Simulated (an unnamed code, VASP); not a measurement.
# Cross-check of FePO4 (P6_422) between VASP and the unnamed code

One calculation is typed for both programs; each brings its own data sets. How far apart do they land? The cell is taken from a series of runs on this material, whose earlier steps may have relaxed, scaled, displaced or heated it; both programs get it as it stands.

Calculated with the unnamed code; plane waves, with VASP 6.6.1 beside it; PBEsol, DFT+U.

### 1. Starting point

It takes space group P6_422 (No. 181, hexagonal). Conventional cell: a = 5.314 Å, b = 5.314 Å, c = 11.711 Å, α = 90.00°, β = 90.00°, γ = 120.00°. Nearest to Fe lie 4 O at 1.85 Å. P has 4 O at 1.53 Å nearest. Nearest to O lie 1 P at 1.53 Å and 1 Fe at 1.85 Å. Farther neighbours and most contacts between anions are not listed.

### 2. The unnamed code: relaxation of cell and atoms, PBEsol, DFT+U

The unnamed code runs on its PAW soft_1 files.

The relaxed volume is the usual yardstick between codes: in a stiff, nearly cubic crystal its relative difference is about their pressure difference at one cell divided by the bulk modulus.

input.yaml

```yaml
crystal:
  lattice:
    - [5.3138525, 0.0, 0.0]
    - [-2.6569262, 4.6019312, 0.0]
    - [0.0, 0.0, 11.7110978]
  atoms:
    - { symbol: Fe, position: [0.0, 0.5, 0.83333333], spin: 5.0 }
    - { symbol: Fe, position: [0.5, 0.5, 0.16666667], spin: 5.0 }
    - { symbol: Fe, position: [0.5, 0.0, 0.5], spin: 5.0 }
    - { symbol: P, position: [0.0, 0.5, 0.33333333] }
    - { symbol: P, position: [0.5, 0.5, 0.66666667] }
    - { symbol: P, position: [0.5, 0.0, 0.0] }
    - { symbol: O, position: [0.57718751, 0.81316423, 0.07470755] }
    - { symbol: O, position: [0.18683577, 0.76402328, 0.40804088] }
    - { symbol: O, position: [0.23597672, 0.42281249, 0.74137422] }
    - { symbol: O, position: [0.76402328, 0.57718751, 0.74137422] }
    - { symbol: O, position: [0.42281249, 0.23597672, 0.59195912] }
    - { symbol: O, position: [0.42281249, 0.18683577, 0.07470755] }
    - { symbol: O, position: [0.57718751, 0.76402328, 0.59195912] }
    - { symbol: O, position: [0.81316423, 0.57718751, 0.25862578] }
    - { symbol: O, position: [0.76402328, 0.18683577, 0.92529245] }
    - { symbol: O, position: [0.23597672, 0.81316423, 0.92529245] }
    - { symbol: O, position: [0.18683577, 0.42281249, 0.25862578] }
    - { symbol: O, position: [0.81316423, 0.23597672, 0.40804088] }
magnetization:
  spin_polarized: true
  initial_magnetization: 15
  spin_locking: { lock_magnetization: hard }
basis:
  ecutwfc: 420
  xc_grid: 2
hamiltonian:
  xc: pbesol
  hubbard:
    sites: [{ species: Fe, l: d, u_eff: 4.0 }]
    projectors: ortho-atomic
  pseudopotentials: { kind: paw, paw: { folder: soft_1 }, xc_functional: pbe }
kpoints:
  mp_grid: { grid: [6, 6, 3] }
scf:
  occupations: { method: fixed }
  max_iter: 100
relax:
  f_tol: 0.005
  max_steps: 60
  cell: {}
output:
  forces: true
  stress: true
checkpoint:
  write: "../cell.run"
  compress: false
  write_wavefunctions: false
  write_every: 100000
```

On the command line:

```
dft run input.yaml --threads 8 --pin off --max-ram 18841MiB --backend cpu --events-out ev --progress --plain --runs-dir out
```

Numbers of over 12 decimals in the logs are rounded to 6 here.

Output:

```text
Engine: dft, aarch64-unknown-linux-gnu
Pseudopotentials: kind: paw
Pseudopotential: Fe, paw, valence charge 16, recommended cutoff 420 eV (normal), soft_1/Fe.paw
Pseudopotential: P, paw, valence charge 5, recommended cutoff 420 eV (normal), soft_1/P.paw
Pseudopotential: O, paw, valence charge 6, recommended cutoff 420 eV (normal), soft_1/O.paw
Functional definition: PBEsol
  exchange = pbesol_x
  correlation = pbesol_c
Crystal: 18 atoms, lattice volume = 286.383 Å³
Basis set: ecut = 420 eV, 5613 PW (Γ), exchange–correlation on 72×72×160 points (8 copies of the dense FFT grid, shifted against one another)
Bands: 93, of which v1, the nominal top of the filled ones, is band 68 counted from 1 (67 counted from 0)
Symmetry: 12 space group operations
Space group: P6422 (ITA 181), of the structure as read, at distance tolerance 6.6e-5 Å
Magnetic group: BNS 181.173 (UNI 1403), of the structure as read, at distance tolerance 6.6e-5 Å
k-points: 14 of 108 (time reversal used)
Non-local potential: Fe, projectors of the file, l = 0: 3, l = 1: 2, l = 2: 3, l = 3: 1
Non-local potential: P, projectors of the file, l = 0: 2, l = 1: 2, l = 2: 1
Non-local potential: O, projectors of the file, l = 0: 2, l = 1: 2, l = 2: 1
PAW form: soft (Blöchl's): semilocal exchange-correlation on the pseudo side does not see the compensation charge
PAW frozen core: Fe, regenerated for the run's functional, and the local potential with it (the file was generated under x = pbe(κ = 0.804, μ = 0.219515), c = pbe(β = 0.066725))
PAW frozen core: P, regenerated for the run's functional, and the local potential with it (the file was generated under x = pbe(κ = 0.804, μ = 0.219515), c = pbe(β = 0.066725))
PAW frozen core: O, regenerated for the run's functional, and the local potential with it (the file was generated under x = pbe(κ = 0.804, μ = 0.219515), c = pbe(β = 0.066725))
PAW one-centre angular grid: Fe, 590 points (default); XC on 64 Gauss nodes
PAW one-centre angular grid: P, 110 points (default); XC on 64 Gauss nodes
PAW one-centre angular grid: O, 110 points (default); XC on 64 Gauss nodes
Initial density: superposition of atomic densities (chi_scale 0.1, normalization cell, long waves kept (reshape's long-wave potential 0.08 eV rms))
Starting moments: Σ|m| = 15 μB on 3 of 18 sites
Initial wavefunctions: pseudopotential atomic-orbital guess
Functional: x = pbesol(κ = 0.804, μ = 0.123457), c = pbesol(β = 0.046)
SCF iter   1: F=—  HF=-22300.951100 eV  |F-HF|=—  |Δ(HF+E_count)|=         —  Δρ=1.07e-1 (↑4.73e-2 ↓1.07e-1)  dr2=5.42e1  dr2_m=7.82e0  M=15.000 μB ∫|m|=15.000 μB  β_m=0.30  ethr=3.10e-3  ⟨swp⟩=5.0  Hψ=10439  notcnv=0  defer=426
preconditioner: auto → Resta (q_TF=auto, 2.407 Å⁻¹)  ε∞=4.0  [insulator: Δε(μ)=0.412 eV  Ē_g=13.367 eV  n_scr=56 (ndim 8)  ℏωp=23.1 eV  f_vac=0.219  ε∞_Penn≈4.0]
spin=Collinear: Resta preconditioning applied to the charge; magnetization (m = ρ↑ − ρ↓) channel mixes plain (no charge-response kernel on spin).
SCF iter   2: F=—  HF=-22295.046189 eV  |F-HF|=—  |Δ(HF+E_count)|=    5.90e0  Δρ=3.53e-2 (↑3.53e-2 ↓2.96e-2)  dr2=9.81e0  dr2_m=1.87e-1  M=15.000 μB ∫|m|=15.001 μB  β_m=0.30  ethr=3.10e-3  ⟨swp⟩=3.7  Hψ=5283  notcnv=0  defer=590
SCF iter   3: F=—  HF=-22293.848823 eV  |F-HF|=—  |Δ(HF+E_count)|=    1.20e0  Δρ=1.91e-2 (↑1.91e-2 ↓1.68e-2)  dr2=2.45e0  dr2_m=2.10e-1  M=15.000 μB ∫|m|=15.002 μB  β_m=0.43  ethr=3.10e-3  ⟨swp⟩=2.4  Hψ=4019  notcnv=0  defer=567
SCF iter   4: F=—  HF=-22294.058557 eV  |F-HF|=—  |Δ(HF+E_count)|=   2.10e-1  Δρ=1.09e-2 (↑1.09e-2 ↓9.04e-3)  dr2=8.90e-1  dr2_m=6.02e-2  M=15.000 μB ∫|m|=15.009 μB  β_m=0.57  ethr=1.81e-3  ⟨swp⟩=2.0  Hψ=2825  notcnv=0  defer=601
SCF iter   5: F=—  HF=-22294.128590 eV  |F-HF|=—  |Δ(HF+E_count)|=   7.00e-2  Δρ=2.65e-3 (↑2.65e-3 ↓1.98e-3)  dr2=5.31e-2  dr2_m=3.94e-3  M=15.000 μB ∫|m|=15.024 μB  β_m=0.64  ethr=6.60e-4  ⟨swp⟩=2.7  Hψ=4182  notcnv=0  defer=579
SCF iter   6: F=—  HF=-22294.150555 eV  |F-HF|=—  |Δ(HF+E_count)|=   2.20e-2  Δρ=5.46e-4 (↑5.36e-4 ↓5.46e-4)  dr2=6.19e-3  dr2_m=1.51e-4  M=15.000 μB ∫|m|=15.028 μB  β_m=0.80  ethr=3.94e-5  ⟨swp⟩=3.2  Hψ=4067  notcnv=0  defer=656
SCF iter   7: F=—  HF=-22294.158461 eV  |F-HF|=—  |Δ(HF+E_count)|=   7.91e-3  Δρ=4.05e-4 (↑1.66e-4 ↓4.05e-4)  dr2=1.14e-3  dr2_m=5.49e-5  M=15.000 μB ∫|m|=15.028 μB  β_m=0.90  ethr=4.59e-6  ⟨swp⟩=2.7  Hψ=3501  notcnv=0  defer=657
SCF iter   8: F=—  HF=-22294.159388 eV  |F-HF|=—  |Δ(HF+E_count)|=   9.27e-4  Δρ=5.48e-5 (↑2.88e-5 ↓5.48e-5)  dr2=1.61e-5  dr2_m=9.71e-7  M=15.000 μB ∫|m|=15.027 μB  β_m=0.95  ethr=8.43e-7  ⟨swp⟩=2.5  Hψ=3454  notcnv=0  defer=657
SCF iter   9: F=—  HF=-22294.159631 eV  |F-HF|=—  |Δ(HF+E_count)|=   2.43e-4  Δρ=3.81e-5 (↑1.16e-5 ↓3.81e-5)  dr2=6.39e-6  dr2_m=7.34e-7  M=15.000 μB ∫|m|=15.027 μB  β_m=0.98  ethr=1.19e-8  ⟨swp⟩=2.8  Hψ=4097  notcnv=0  defer=645
[...]
- { symbol: O, position: [0.421724, 0.235048, 0.591950] }
    - { symbol: O, position: [0.421724, 0.186677, 0.074716] }
    - { symbol: O, position: [0.578276, 0.764952, 0.591950] }
    - { symbol: O, position: [0.813323, 0.578276, 0.258617] }
    - { symbol: O, position: [0.764952, 0.186677, 0.925284] }
[...]
SCF iter   8: F=—  HF=-22294.206718 eV  |F-HF|=—  |Δ(HF+E_count)|=   6.19e-4  Δρ=9.48e-5 (↑2.43e-5 ↓9.48e-5)  dr2=2.86e-5  dr2_m=6.98e-6  M=15.000 μB ∫|m|=15.028 μB  β_m=0.97  ethr=2.41e-7  ⟨swp⟩=2.5  Hψ=3743  notcnv=0  defer=655
SCF iter   9: F=—  HF=-22294.206967 eV  |F-HF|=—  |Δ(HF+E_count)|=   2.49e-4  Δρ=2.23e-5 (↑7.94e-6 ↓2.23e-5)  dr2=2.43e-6  dr2_m=2.31e-7  M=15.000 μB ∫|m|=15.028 μB  β_m=0.97  ethr=2.12e-8  ⟨swp⟩=2.4  Hψ=3510  notcnv=0  defer=653
SCF iter  10: F=-22294.206967 eV  HF=-22294.206967 eV  |F-HF|=9.04e-9  |Δ(HF+E_count)|=   6.43e-7  Δρ=4.44e-6 (↑2.89e-6 ↓4.44e-6)  dr2=7.95e-8  dr2_m=2.26e-8  M=15.000 μB ∫|m|=15.028 μB  ethr=7.41e-11  ⟨swp⟩=2.9  Hψ=8905  notcnv=0
SCF 1 converged in 10 iterations: F = -22294.206967 eV  dr2 = 7.95e-8
a single-point calculation of the run's input, under the relaxation's own `scf.mixing.negative_modes` where the relaxation goes by `scf.lower_state_search: light` itself or types `scf.max_iter`, was made at the relaxed geometry, from the atoms, in 10 SCF iterations in all. It converged +0.0 meV from the relaxation's final energy, with moments (3.75, 3.75, 3.75, 0.02, 0.02, 0.02, 0.13, 0.13, 0.13, 0.13, 0.13, 0.13, 0.13, 0.13, 0.13, 0.13, 0.13, 0.13 Bohr magnetons, atom by atom), which does not count as lower, and the relaxation's result stands. No further magnetic order was relaxed to its end, and one can end lower (see `relax.adjacent_minimum`).
SCF converged after 7 iterations
Stability checked in part: among states of this total moment the steps that led to this state did not find it unstable. No probe was made; neither looks for a lower state of another moment (fixed_total_moment; see scf.lower_state_search)
Magnetization: 15.0000 μB (75.0000 up, 60.0000 down)
Absolute magnetization: 15.0282 μB (∫|ρ↑−ρ↓|, with the PAW one-centre terms)
Spin contamination: 0.0130 ħ² per cell (⟨S²⟩ above its minimum at these occupations)
Per-site moments (μB) at R_I (Å): [(3.752495, 0.766021), (3.752495, 0.766021), (3.752495, 0.766021), (0.018376, 0.633722), (0.018376, 0.633722), (0.018376, 0.633722), (0.128059, 0.633722), (0.128059, 0.633722), (0.128059, 0.633722), (0.128059, 0.633722), (0.128059, 0.633722), (0.128059, 0.633722), (0.128059, 0.633722), (0.128059, 0.633722), (0.128059, 0.633722), (0.128059, 0.633722), (0.128059, 0.633722), (0.128059, 0.633722)]
Free energy (F): -22294.206967 eV
Harris-Foulkes:  -22294.206967 eV  (|F-HF|=1.38e-10)
Internal energy: -22294.206967 eV  (E = F + TS)
E sigma→0 (E₀):  -22294.206967 eV
Fermi energy:    1.868444 (↑ 1.868444, ↓ 1.565687) eV
--- Per-component energies (eV) ---
  E_band       = -2028.646572
  E_kinetic    = 3215.101119
  E_local      = -18425.335928  (includes V_loc(G=0)·N_el)
  E_nonlocal   = 1594.902743
  E_hartree    = 7395.726043
  E_xc         = -1385.637611
  E_vxc        = -1684.210809  (∫ρ·V_xc dr)
  E_hubbard    = 4.535117  (on-site DFT+U / exact-exchange correction)
  E_vhub       = -26.089545  (the Hubbard potential's part of the band-sum identity)
  E_paw        = -7559.200240  (= ΣΔE_a)
  E_vpaw       = -1494.474238  (= ΣTr[D̂ρ^β])
  E_aug_tail   = 0.007285  (compensation charges beyond the density's cutoff)
  E_ewald      = -7135.404845
  E_core_change = 1.099349  (= ΣΔE_core)
  E_smearing   = -0.000000  (= −TS)
  E_closure    = -0.000000  (closes the sum)
  Σ components = -22294.206967   (vs F -22294.206967, Δ=0.00e0)
--- Forces (eV/Å), atoms counted from 1 ---
  atom   1  Fe    -0.00000000     0.00000000     0.00000000
  atom   2  Fe     0.00000000    -0.00000000    -0.00000000
  atom   3  Fe     0.00000000     0.00000000     0.00000000
  atom   4  P     -0.00000000    -0.00000000     0.00000000
  atom   5  P      0.00000000    -0.00000000    -0.00000000
  atom   6  P      0.00000000     0.00000000    -0.00000000
  atom   7  O     -0.00007736     0.00002077    -0.00039952
  atom   8  O      0.00002069    -0.00007738    -0.00039952
  atom   9  O      0.00005667     0.00005661    -0.00039952
  atom  10  O     -0.00005667    -0.00005661    -0.00039952
  atom  11  O      0.00002069     0.00007738     0.00039952
  atom  12  O      0.00007736    -0.00002077    -0.00039952
  atom  13  O     -0.00002069    -0.00007738     0.00039952
  atom  14  O      0.00005667    -0.00005661     0.00039952
  atom  15  O     -0.00007736    -0.00002077     0.00039952
  atom  16  O      0.00007736     0.00002077     0.00039952
  atom  17  O     -0.00005667     0.00005661     0.00039952
  atom  18  O     -0.00002069     0.00007738    -0.00039952
  max |Σ_I F_I| component: 1.01e-17 eV/Å
--- Stress (GPa, compression-positive) ---
        0.004156       0.000000      -0.000000
       -0.000000       0.004156      -0.000000
       -0.000000      -0.000000       0.003042
  P = ⅓ Tr σ = 0.0038 GPa (0.038 kbar)
--- Relaxed structure (6 steps of the walk, 6 accepted, 2 SCFs on fresh bases) ---
  F+E_penalty+E_count = -22294.20696740 eV   max|allowed force component| = 3.995e-4 eV/Å   (the final SCF, on the basis selected at the relaxed cell)
  cell:  # Å, volume = 290.9796 Å³
    - [5.342918, -2.9025411290998843e-8, 0]
    - [-2.671459, 4.627103, 8.937488649445635e-19]
    - [0.0, 2.274432148919658e-18, 11.769959]
  atoms:
    - { symbol: Fe, position: [-2.7960386302112386e-17, 0.5, 0.833333] }
    - { symbol: Fe, position: [0.5, 0.500000, 0.166667] }
    - { symbol: Fe, position: [0.5, 0, 0.500000] }
    - { symbol: P, position: [-2.78374998902223e-17, 0.5, 0.333333] }
    - { symbol: P, position: [0.5, 0.500000, 0.666667] }
    - { symbol: P, position: [0.5, 0, 0] }
    - { symbol: O, position: [0.578276, 0.813323, 0.074716] }
    - { symbol: O, position: [0.186677, 0.764952, 0.408050] }
    - { symbol: O, position: [0.235048, 0.421724, 0.741383] }
    - { symbol: O, position: [0.764952, 0.578276, 0.741383] }
    - { symbol: O, position: [0.421724, 0.235048, 0.591950] }
    - { symbol: O, position: [0.421724, 0.186677, 0.074716] }
    - { symbol: O, position: [0.578276, 0.764952, 0.591950] }
    - { symbol: O, position: [0.813323, 0.578276, 0.258617] }
    - { symbol: O, position: [0.764952, 0.186677, 0.925284] }
    - { symbol: O, position: [0.235048, 0.813323, 0.925284] }
    - { symbol: O, position: [0.186677, 0.421724, 0.258617] }
    - { symbol: O, position: [0.813323, 0.235048, 0.408050] }
```

Run time: 68 s. Hardware: 8 threads of Arm Neoverse V2, shared host; peak memory 1.6 GiB.

Reading the cycles: dr2 is the Hartree energy of the density residual (eV), the measure of convergence; HF is the Harris–Foulkes estimate of the energy, which meets the free energy F at convergence.

(Continued in part 2 of 3.)

[Lines on the potential files, build, host, timing and source positions are cut from VASP's logs without a mark.]

[Logs are printed without paths, hosts, clocks, repeated set-up lines and the standing remarks that a program may print on its own settings, such as how far it seeks lower states.]

[Hosts, paths, dates, database ids (printed as entryN), source tags and the programs' standing remarks are cut or masked in the printed files.]

[VASP runs that did not converge can be left out without a line of their own.]
